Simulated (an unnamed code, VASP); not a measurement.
# Cross-check of Mg (Magnesium) between VASP and the unnamed code

One calculation is typed for both programs; each brings its own data sets. How far apart do they land? The cell is taken from a series of runs on this material, whose earlier steps may have relaxed, scaled, displaced or heated it; both programs get it as it stands.

Program: the unnamed code. Level of theory: plane waves, with VASP 6.6.1 beside it; PBEsol. Results are calculated unless marked as measured.

### 1. The structure

Symmetry: P6_3/mmc, No. 194, hexagonal system. The conventional cell has a = 3.169 Å, b = 3.169 Å, c = 5.068 Å, α = 90.00°, β = 90.00°, γ = 120.00°. Nearest to Mg lie 12 Mg at 3.13 to 3.17 Å.

### 2. The unnamed code: zone-centre phonons, PBEsol, pair 1

The unnamed code runs on its PAW soft_1 files.

Second derivatives magnify differences that forces hide, and they need a tight electronic threshold.

input.yaml reads:

```yaml
crystal:
  lattice:
    - [3.1691348081, 0.0, 0.0]
    - [-1.5845674041, 2.7445512518, 0.0]
    - [0.0, 0.0, 5.0677354962]
  atoms:
    - { symbol: Mg, position: [0.3333333333, 0.6666666667, 0.25] }
    - { symbol: Mg, position: [0.6666666667, 0.3333333333, 0.75] }
kpoints:
  mp_grid: { grid: [15, 15, 8] }
hamiltonian:
  xc: pbesol
  pseudopotentials: { kind: paw, paw: { folder: soft_1 }, xc_functional: pbe }
scf:
  occupations: { method: methfessel_paxton, width: 0.2 }
output:
  eigenvalues: true
phonons:
  method: dfpt
```

Run with:

```
dft run input.yaml --threads 4 --pin off --max-ram 10240MiB --backend cpu --events-out ev --progress --plain --runs-dir out
```

Numbers of over 12 decimals in the logs are rounded to 6 here.

Output:

```text
zone centre: on kpoints.mp_grid the ground state, and the responses unless they are solved on pairs of k-points, stand on 320 of the mesh's 1800 k-points, reduced under 4 symmetry operations, with k and −k counted as one. Each operation leaves every solved displacement unchanged or reverses it
Engine: dft, aarch64-unknown-linux-gnu
Pseudopotentials: kind: paw
Pseudopotential: Mg, paw, valence charge 10, recommended cutoff 420 eV (normal), soft_1/Mg.paw
Functional definition: PBEsol
  exchange = pbesol_x
  correlation = pbesol_c
Crystal: 2 atoms, lattice volume = 44.078 Å³
Basis set: ecut = 420 eV, 857 PW (Γ), exchange–correlation on 48×48×72 points (8 copies of the dense FFT grid, shifted against one another)
Bands: 14, of which v1, the nominal top of the filled ones, is band 10 counted from 1 (9 counted from 0)
Symmetry: 24 space group operations
k-points: 320 of 1800 (irreducible under 4 space group operations, time reversal used)
Non-local potential: Mg, projectors of the file, l = 0: 3, l = 1: 2, l = 2: 1
PAW form: soft (Blöchl's): semilocal exchange-correlation on the pseudo side does not see the compensation charge
PAW frozen core: Mg, regenerated for the run's functional, and the local potential with it (the file was generated under x = pbe(κ = 0.804, μ = 0.219515), c = pbe(β = 0.066725))
PAW one-centre angular grid: Mg, 110 points (default); XC on 64 Gauss nodes
Initial density: superposition of atomic densities (chi_scale 0.1, normalization cell)
Initial wavefunctions: pseudopotential atomic-orbital guess
Functional: x = pbesol(κ = 0.804, μ = 0.123457), c = pbesol(β = 0.046)
SCF iter   1: F=—  HF=-3824.133817 eV  |F-HF|=—  |Δ(HF+E_count)|=         —  Δρ=1.42e-2  dr2=1.16e-1  ethr=3.10e-3  ⟨swp⟩=5.0  Hψ=22245  notcnv=0
preconditioner: auto → none  [metal: Δε(μ)=0.006 eV  Ē_g=7.078 eV  σ=0.200 eV  W_gap=0.02  n_scr=8 (ndim 8)  ℏωp=11.2 eV  f_vac=0.000  D(μ)=0.90/eV (n_scr^D=2)  sad-step TF]
SCF iter   2: F=—  HF=-3824.121727 eV  |F-HF|=—  |Δ(HF+E_count)|=   1.21e-2  S|Δr|=    0.00e0  Δρ=9.94e-3  dr2=5.84e-2  ethr=5.79e-4  ⟨swp⟩=1.0  Hψ=7040  notcnv=0
SCF iter   3: F=—  HF=-3824.102954 eV  |F-HF|=—  |Δ(HF+E_count)|=   1.88e-2  S|Δr|=    0.00e0  Δρ=1.49e-3  dr2=1.24e-3  ethr=2.92e-4  ⟨swp⟩=1.2  Hψ=4537  notcnv=0
SCF iter   4: F=—  HF=-3824.102779 eV  |F-HF|=—  |Δ(HF+E_count)|=   1.75e-4  S|Δr|=    0.00e0  Δρ=1.60e-4  dr2=4.38e-6  ethr=6.21e-6  ⟨swp⟩=2.9  Hψ=7783  notcnv=0
SCF iter   5: F=—  HF=-3824.102776 eV  |F-HF|=—  |Δ(HF+E_count)|=   3.29e-6  S|Δr|=    0.00e0  Δρ=1.42e-5  dr2=2.29e-8  ethr=2.19e-8  ⟨swp⟩=2.0  Hψ=7756  notcnv=0
SCF iter   6: F=—  HF=-3824.102776 eV  |F-HF|=—  |Δ(HF+E_count)|=   1.24e-7  S|Δr|=    0.00e0  Δρ=2.72e-6  dr2=8.84e-10  ethr=1.14e-10  ⟨swp⟩=2.0  Hψ=7685  notcnv=0
SCF iter   7: F=-3824.102776 eV  HF=-3824.102776 eV  |F-HF|=1.36e-12  |Δ(HF+E_count)|=   1.82e-9  S|Δr|=    0.00e0  Δρ=1.02e-7  dr2=1.97e-12  ethr=1.00e-12  ⟨swp⟩=4.4  Hψ=23699  notcnv=0
SCF 1 converged in 7 iterations: F = -3824.102776 eV  dr2 = 1.97e-12
  greatest PAW one-centre occupation: 1.000 electrons in one spin orbital (limit 2), on the Mg atom at site 1 (counted from 0), in its partial waves of l = 0
DFPT response loops at Γ: preconditioner auto → Kerker (q_TF=auto, 2.392 Å⁻¹) (partly filled bands, converged f_vac=0.000); β = 1.00, the filter's whole step (`scf.mixing.beta` (0.50) is not read by the response loops under this deck's `scf.mixing.preconditioner`; to damp them name `kerker` or `kerker_dos`, under which they read `scf.mixing.beta`, and type it under 1.00, their step now; both keys bind the ground state too); Broyden in place of MSR1
SCF converged after 7 iterations
Stability not checked: this state was not tested for a lower state beside it, because cold or Methfessel-Paxton smearing, or corrected tetrahedra, fill the levels in a way that the test cannot read (fill_not_monotonic; see scf.lower_state_search)
Free energy (F): -3824.102776 eV
Harris-Foulkes:  -3824.102776 eV  (|F-HF|=1.36e-12)
Internal energy: -3824.101202 eV  (E = F + TS)
E sigma→0 (E₀):  -3824.102383 eV
Entropy (-TS):   -0.001574 eV (-0.787 meV/atom)
Fermi energy:    5.894907 eV
--- Per-component energies (eV) ---
  E_band       = -705.913207
  E_kinetic    = 138.880466
  E_local      = -3395.692931  (includes V_loc(G=0)·N_el)
  E_nonlocal   = 391.891993
  E_hartree    = 1155.525024
  E_xc         = -51.683969
  E_vxc        = -66.984925  (∫ρ·V_xc dr)
  E_paw        = -579.897588  (= ΣΔE_a)
  E_vpaw       = -85.057580  (= ΣTr[D̂ρ^β])
  E_aug_tail   = -0.000297  (compensation charges beyond the density's cutoff)
  E_ewald      = -1483.241625
  E_core_change = 0.117725  (= ΣΔE_core)
  E_smearing   = -0.001574  (= −TS)
  E_closure    = -0.000000  (closes the sum)
  Σ components = -3824.102776   (vs F -3824.102776, Δ=0.00e0)
--- Band table (eV; the first three rows and the last of 320) ---
  k-point 0: bands = [... 6 lower, -36.6120, -36.6120, -1.2024, 4.2371, 4.8058, 16.8972, 16.8972, 17.0608]
  k-point 1: bands = [... 6 lower, -36.6123, -36.6123, -1.1103, 3.1817, 6.0180, 16.9683, 16.9683, 17.1200]
  k-point 2: bands = [... 6 lower, -36.6129, -36.6129, -0.8346, 2.0466, 7.6236, 15.3947, 17.1731, 17.1731]
  k-point 319: bands = [... 6 lower, -36.6197, -36.6197, 3.4352, 3.4352, 8.3760, 8.3760, 9.8908, 9.8908]
--- Phonons (Γ-DFPT): 2 representative perturbations + reference, on 320 of 1800 k-points (Σ response iterations 6) ---
  k mesh reduced under 4 symmetry operations, with k and −k counted as one. Each operation leaves every solved displacement unchanged or reverses it
  ASR residual: 8.646e-5 → 0.000e0 eV/Å²; symmetrization residual: 1.811e-10 eV/Å²
  ASR residual per site (eV/Å²): 8.65e-5 8.65e-5
  Γ frequencies (cm⁻¹): 0.00 0.00 0.00 134.12 134.12 265.13
  non-analytic LO–TO correction: not included (Born effective charges unavailable; polar crystals: no LO–TO splitting at Γ)
```

Wall time 10 s (4 threads of Arm Neoverse V1, shared host); peak memory 0.7 GiB.

Reading the cycles: dr2 is the Hartree energy of the density residual (eV), the measure of convergence; HF is the Harris–Foulkes estimate of the energy, which meets the free energy F at convergence.

### 3. VASP: zone-centre phonons, PBEsol, pair 1

The same cell, functional, mesh and smearing now go to VASP, with its own data sets.

Lines of VASP's logs that name or quote its potential files are left out.

INCAR reads:

```
SYSTEM = Mg
PREC = Accurate
ENCUT = 600
EDIFF = 1E-08
NELM = 120
ISMEAR = 1
SIGMA = 0.2
LREAL = .FALSE.
ALGO = Normal
GGA = PS
NBANDS = 8
LORBIT = 11
LWAVE = .FALSE.
LCHARG = .FALSE.
ISIF = 2
IBRION = 8
LASPH = .TRUE.
GGA_COMPAT = .FALSE.
KPAR = 2
```

POSCAR reads:

```
Mg
1.0
    3.1691348081      0.0000000000      0.0000000000
   -1.5845674041      2.7445512518      0.0000000000
    0.0000000000      0.0000000000      5.0677354962
Mg
2
Direct
    0.3333333334      0.6666666668      0.2500000000
    0.6666666668      0.3333333334      0.7500000000
```

KPOINTS reads:

```
Automatic mesh
0
Gamma
15 15 8
0 0 0
```

The projector-augmented-wave data sets are Mg (PBE family, release 64).

Run with:

```
mpirun -np 2 vasp_std
```

Output:

```text
[banner, memory and clock lines left out]
running    2 mpi-ranks, on    1 nodes
 distrk:  each k-point on    1 cores,    2 groups
 distr:  one band on    1 cores,    1 groups

 POSCAR found type information on POSCAR Mg
 POSCAR found :  1 types and       2 ions
|                                                                             |
|               ----> ADVICE to this user running VASP <----                  |
|                                                                             |
|     You enforced a specific xc type in the INCAR file but a different       |
|     [... a line on the potential file left out ...]
|     I HOPE YOU KNOW WHAT YOU ARE DOING!                                     |
|                                                                             |

 LDA part: xc-table for (Slater+PW92), standard interpolation
 POSCAR, INCAR and KPOINTS ok, starting setup
 FFT: planning ... GRIDC
 FFT: planning ... GRID_SOFT
 FFT: planning ... GRID
 WAVECAR not read
 entering main loop
       N       E                     dE             d eps       ncg     rms          rms(c)
DAV:   1    -0.621233263496E+00   -0.62123E+00   -0.14646E+03  2160   0.403E+02
DAV:   2    -0.344596581383E+01   -0.28247E+01   -0.27015E+01  2888   0.233E+01
DAV:   3    -0.346633083516E+01   -0.20365E-01   -0.20353E-01  2976   0.244E+00
DAV:   4    -0.346639022352E+01   -0.59388E-04   -0.59388E-04  3144   0.109E-01
DAV:   5    -0.346639028963E+01   -0.66112E-07   -0.66267E-07  2912   0.291E-03    0.963E-01
DAV:   6    -0.345573477900E+01    0.10656E-01   -0.51163E-04  2712   0.172E-01    0.613E-01
DAV:   7    -0.344621563498E+01    0.95191E-02   -0.21400E-03  2328   0.312E-01    0.309E-02
DAV:   8    -0.344621944426E+01   -0.38093E-05   -0.15947E-05  3416   0.282E-02    0.633E-03
DAV:   9    -0.344621921286E+01    0.23140E-06   -0.91153E-07  2496   0.463E-03    0.581E-04
DAV:  10    -0.344621909467E+01    0.11819E-06   -0.37867E-09  3256   0.371E-04    0.125E-04
DAV:  11    -0.344621909319E+01    0.14849E-08   -0.17634E-10  1536   0.114E-04
   1 F= -.34462191E+01 E0= -.34457056E+01  d E =-.154059E-02
 Linear response reoptimize wavefunctions to high precision
DAV:   1    -0.344621909163E+01    0.15557E-08   -0.41176E-12  2016   0.117E-05
DAV:   2    -0.344621909163E+01   -0.28422E-13   -0.34101E-13  1328   0.276E-06
 Linear response DOF=           2
 Linear response progress:
  Degree of freedom:   1/  2
       N       E                     dE             d eps       ncg     rms          rms(c)
RMM:   1    -0.131139176818E-02   -0.13114E-02   -0.95270E-04 16682   0.182E-01
RMM:   2    -0.131790950827E-02   -0.65177E-05   -0.73431E-06 13996   0.155E-02    0.214E-02
RMM:   3    -0.130570586150E-02    0.12204E-04   -0.42278E-07 14467   0.639E-03    0.137E-02
RMM:   4    -0.130958983736E-02   -0.38840E-05   -0.10656E-06 14020   0.102E-02    0.736E-04
RMM:   5    -0.131014184756E-02   -0.55201E-06   -0.10336E-08 14809   0.490E-04    0.102E-04
RMM:   6    -0.131019053757E-02   -0.48690E-07   -0.21924E-10 14753   0.826E-05    0.178E-05
RMM:   7    -0.131024154818E-02   -0.51011E-07    0.41677E-11 15475   0.179E-05    0.110E-06
RMM:   8    -0.131024324145E-02   -0.16933E-08   -0.28795E-10 14582   0.305E-06    0.380E-07
 first order change of Fermi-energy   0.24110E-06
 force on displaced ion       1 direction 1 :  -0.809   0.000   0.000
 Linear response progress:
  Degree of freedom:   2/  2
       N       E                     dE             d eps       ncg     rms          rms(c)
RMM:   1    -0.124689206145E-01   -0.12469E-01   -0.65781E-02  6947   0.300E-01
RMM:   2    -0.408095616615E-02    0.83880E-02   -0.99526E-04  4746   0.417E-02    0.305E-02
RMM:   3    -0.396861220461E-02    0.11234E-03    0.17124E-05  4768   0.140E-02    0.138E-02
RMM:   4    -0.400348858000E-02   -0.34876E-04    0.12660E-06  4828   0.760E-03    0.527E-03
RMM:   5    -0.400455106714E-02   -0.10625E-05    0.62792E-07  4820   0.404E-03    0.273E-04
RMM:   6    -0.400492372872E-02   -0.37266E-06    0.15925E-06  4967   0.246E-04    0.154E-04
RMM:   7    -0.400530196910E-02   -0.37824E-06    0.26642E-07  5031   0.103E-04    0.526E-06
RMM:   8    -0.400534001401E-02   -0.38045E-07    0.19799E-07  5157   0.113E-05    0.199E-06
RMM:   9    -0.400534888114E-02   -0.88671E-08   -0.58428E-09  4866   0.280E-06    0.643E-07
 first order change of Fermi-energy  -0.25186E-05
 force on displaced ion       1 direction 3 :  -0.000  -0.000  -3.165
 Linear response finished
```

OUTCAR, selected parts (step 3):

```text
ion  position               nearest neighbor table
   1  0.333  0.667  0.250-   2 3.13   2 3.13   2 3.13   2 3.13   2 3.13   2 3.13
   2  0.667  0.333  0.750-   1 3.13   1 3.13   1 3.13   1 3.13   1 3.13   1 3.13

  LATTYP: Found a hexagonal cell.
 ALAT       =     3.1691348081
 C/A-ratio  =     1.5990911725

 Subroutine GETGRP returns: Found 24 space group operations
 (whereof 12 operations were pure point group operations)

The static configuration has the point symmetry D_3d.
 The point group associated with its full space group is D_6h.

 Found    135 irreducible k-points:

   k-points           NKPTS =    135   k-points in BZ     NKDIM =    135   number of bands    NBANDS=      8

   dimension x,y,z NGX =    28 NGY =   28 NGZ =   40
   dimension x,y,z NGXF=    56 NGYF=   56 NGZF=   80

   ENCUT  =  600.0 eV  44.10 Ry    6.64 a.u.   6.33  6.33 10.12*2*pi/ulx,y,z

   NELECT =       4.0000    total number of electrons

 k-points in reciprocal lattice and weights: Automatic mesh
   0.00000000  0.00000000  0.00000000       0.001
   0.06666667 -0.00000000  0.00000000       0.003
   0.13333333  0.00000000  0.00000000       0.003
   0.20000000  0.00000000  0.00000000       0.003
   0.26666667  0.00000000  0.00000000       0.003
   0.33333333  0.00000000  0.00000000       0.003
   0.40000000  0.00000000  0.00000000       0.003
   0.46666667  0.00000000  0.00000000       0.003
   0.06666667  0.06666667  0.00000000       0.003
[...]
0.33333333  0.26666667  0.50000000       0.007
   0.33333333  0.33333333  0.50000000       0.001

 average (electrostatic) potential at core
       1 -38.6517       2 -38.6517

  Total        0.2083877      0.2083877      0.2115071     -0.0000000      0.0000000      0.0000000
  in kB        7.5745459      7.5745459      7.6879321     -0.0000000      0.0000000      0.0000000
  external PRESSURE =       7.6123413 kB  Pullay stress =       0.0000000 kB

  energy-cutoff  :      600.00
  volume of cell :       44.08
      direct lattice vectors                 reciprocal lattice vectors
     3.169134808  0.000000000  0.000000000     0.315543535  0.182179145  0.000000000
    -1.584567404  2.744551252  0.000000000     0.000000000  0.364358290  0.000000000
     0.000000000  0.000000000  5.067735496     0.000000000  0.000000000  0.197326794

 POSITION                                       TOTAL-FORCE (eV/Angst)
 -----------------------------------------------------------------------------------
     -0.00000      1.82970      1.26693        -0.000000     -0.000000      0.000000
      1.58457      0.91485      3.80080         0.000000      0.000000      0.000000
 -----------------------------------------------------------------------------------
    total drift:                                0.000000      0.000000     -0.000000

 Eigenvectors and eigenvalues of the dynamical matrix
 ----------------------------------------------------

   1 f  =    7.978109 THz    50.127938 2PiTHz  266.121077 cm-1    32.994794 meV
             X         Y         Z           dx          dy          dz
     -0.000000  1.829701  1.266934     0.000000    0.000000   -0.707107
      1.584567  0.914850  3.800802     0.000000    0.000000    0.707107

   2 f  =    4.034372 THz    25.348708 2PiTHz  134.572173 cm-1    16.684815 meV
             X         Y         Z           dx          dy          dz
     -0.000000  1.829701  1.266934     0.620586   -0.338929   -0.000000
      1.584567  0.914850  3.800802    -0.620586    0.338929    0.000000

   3 f  =    4.034372 THz    25.348708 2PiTHz  134.572173 cm-1    16.684815 meV
             X         Y         Z           dx          dy          dz
     -0.000000  1.829701  1.266934     0.338929    0.620586    0.000000
      1.584567  0.914850  3.800802    -0.338929   -0.620586    0.000000

   4 f  =    0.000000 THz     0.000000 2PiTHz    0.000001 cm-1     0.000000 meV
             X         Y         Z           dx          dy          dz
     -0.000000  1.829701  1.266934    -0.494151   -0.505782   -0.000000
      1.584567  0.914850  3.800802    -0.494151   -0.505782    0.000000

   5 f  =    0.000000 THz     0.000000 2PiTHz    0.000000 cm-1     0.000000 meV
             X         Y         Z           dx          dy          dz
     -0.000000  1.829701  1.266934     0.000000   -0.000000    0.707107
      1.584567  0.914850  3.800802     0.000000    0.000000    0.707107

   6 f/i=    0.000000 THz     0.000000 2PiTHz    0.000001 cm-1     0.000000 meV
             X         Y         Z           dx          dy          dz
     -0.000000  1.829701  1.266934    -0.505782    0.494151    0.000000
      1.584567  0.914850  3.800802    -0.505782    0.494151    0.000000

 ELASTIC MODULI CONTR FROM IONIC RELAXATION (kBar)
 Direction    XX          YY          ZZ          XY          YZ          ZX
 --------------------------------------------------------------------------------
 XX         -39.6630     39.6630     -0.0000      0.0000     -0.0000      0.0000
 YY          39.6630    -39.6630      0.0000      0.0000     -0.0000      0.0000
 ZZ          -0.0000      0.0000     -0.0000     -0.0000      0.0000      0.0000
 XY           0.0000      0.0000     -0.0000    -39.6630     -0.0000      0.0000
 YZ          -0.0000     -0.0000      0.0000     -0.0000     -0.0000      0.0000
 ZX           0.0000      0.0000      0.0000      0.0000      0.0000      0.0000
 --------------------------------------------------------------------------------
```

### 4. Side by side

Known differences besides the potentials themselves: the data sets hold 20 valence electrons in the unnamed code (on its PAW soft_1 files) and 4 in VASP; the cutoff is 420 eV in the unnamed code and 600 eV in VASP; the unnamed code makes its cores anew for this functional, VASP keeps those of its PBE data sets. Total energies have different zeros and are not compared.

Both answers:

```tsv
quantity	unnamed code	VASP	difference
optical mode 1 to 2 (cm⁻¹)	134.1	134.6	-0.34 %
optical mode 3 (cm⁻¹)	265.1	266.1	-0.37 %
```

Modes are paired by rising frequency, not by their patterns, so a pair may set unlike modes beside each other; they are those without the splitting of longitudinal modes.

[end of part 1 of 2]

[Lines on the potential files, build, host, timing and source positions are cut from VASP's logs without a mark.]

[Logs are printed without paths, hosts, clocks, repeated set-up lines and the standing remarks that a program may print on its own settings, such as how far it seeks lower states.]

[Hosts, paths, dates, database ids (printed as entryN), source tags and the programs' standing remarks are cut or masked in the printed files.]

[VASP runs that did not converge can be left out without a line of their own.]
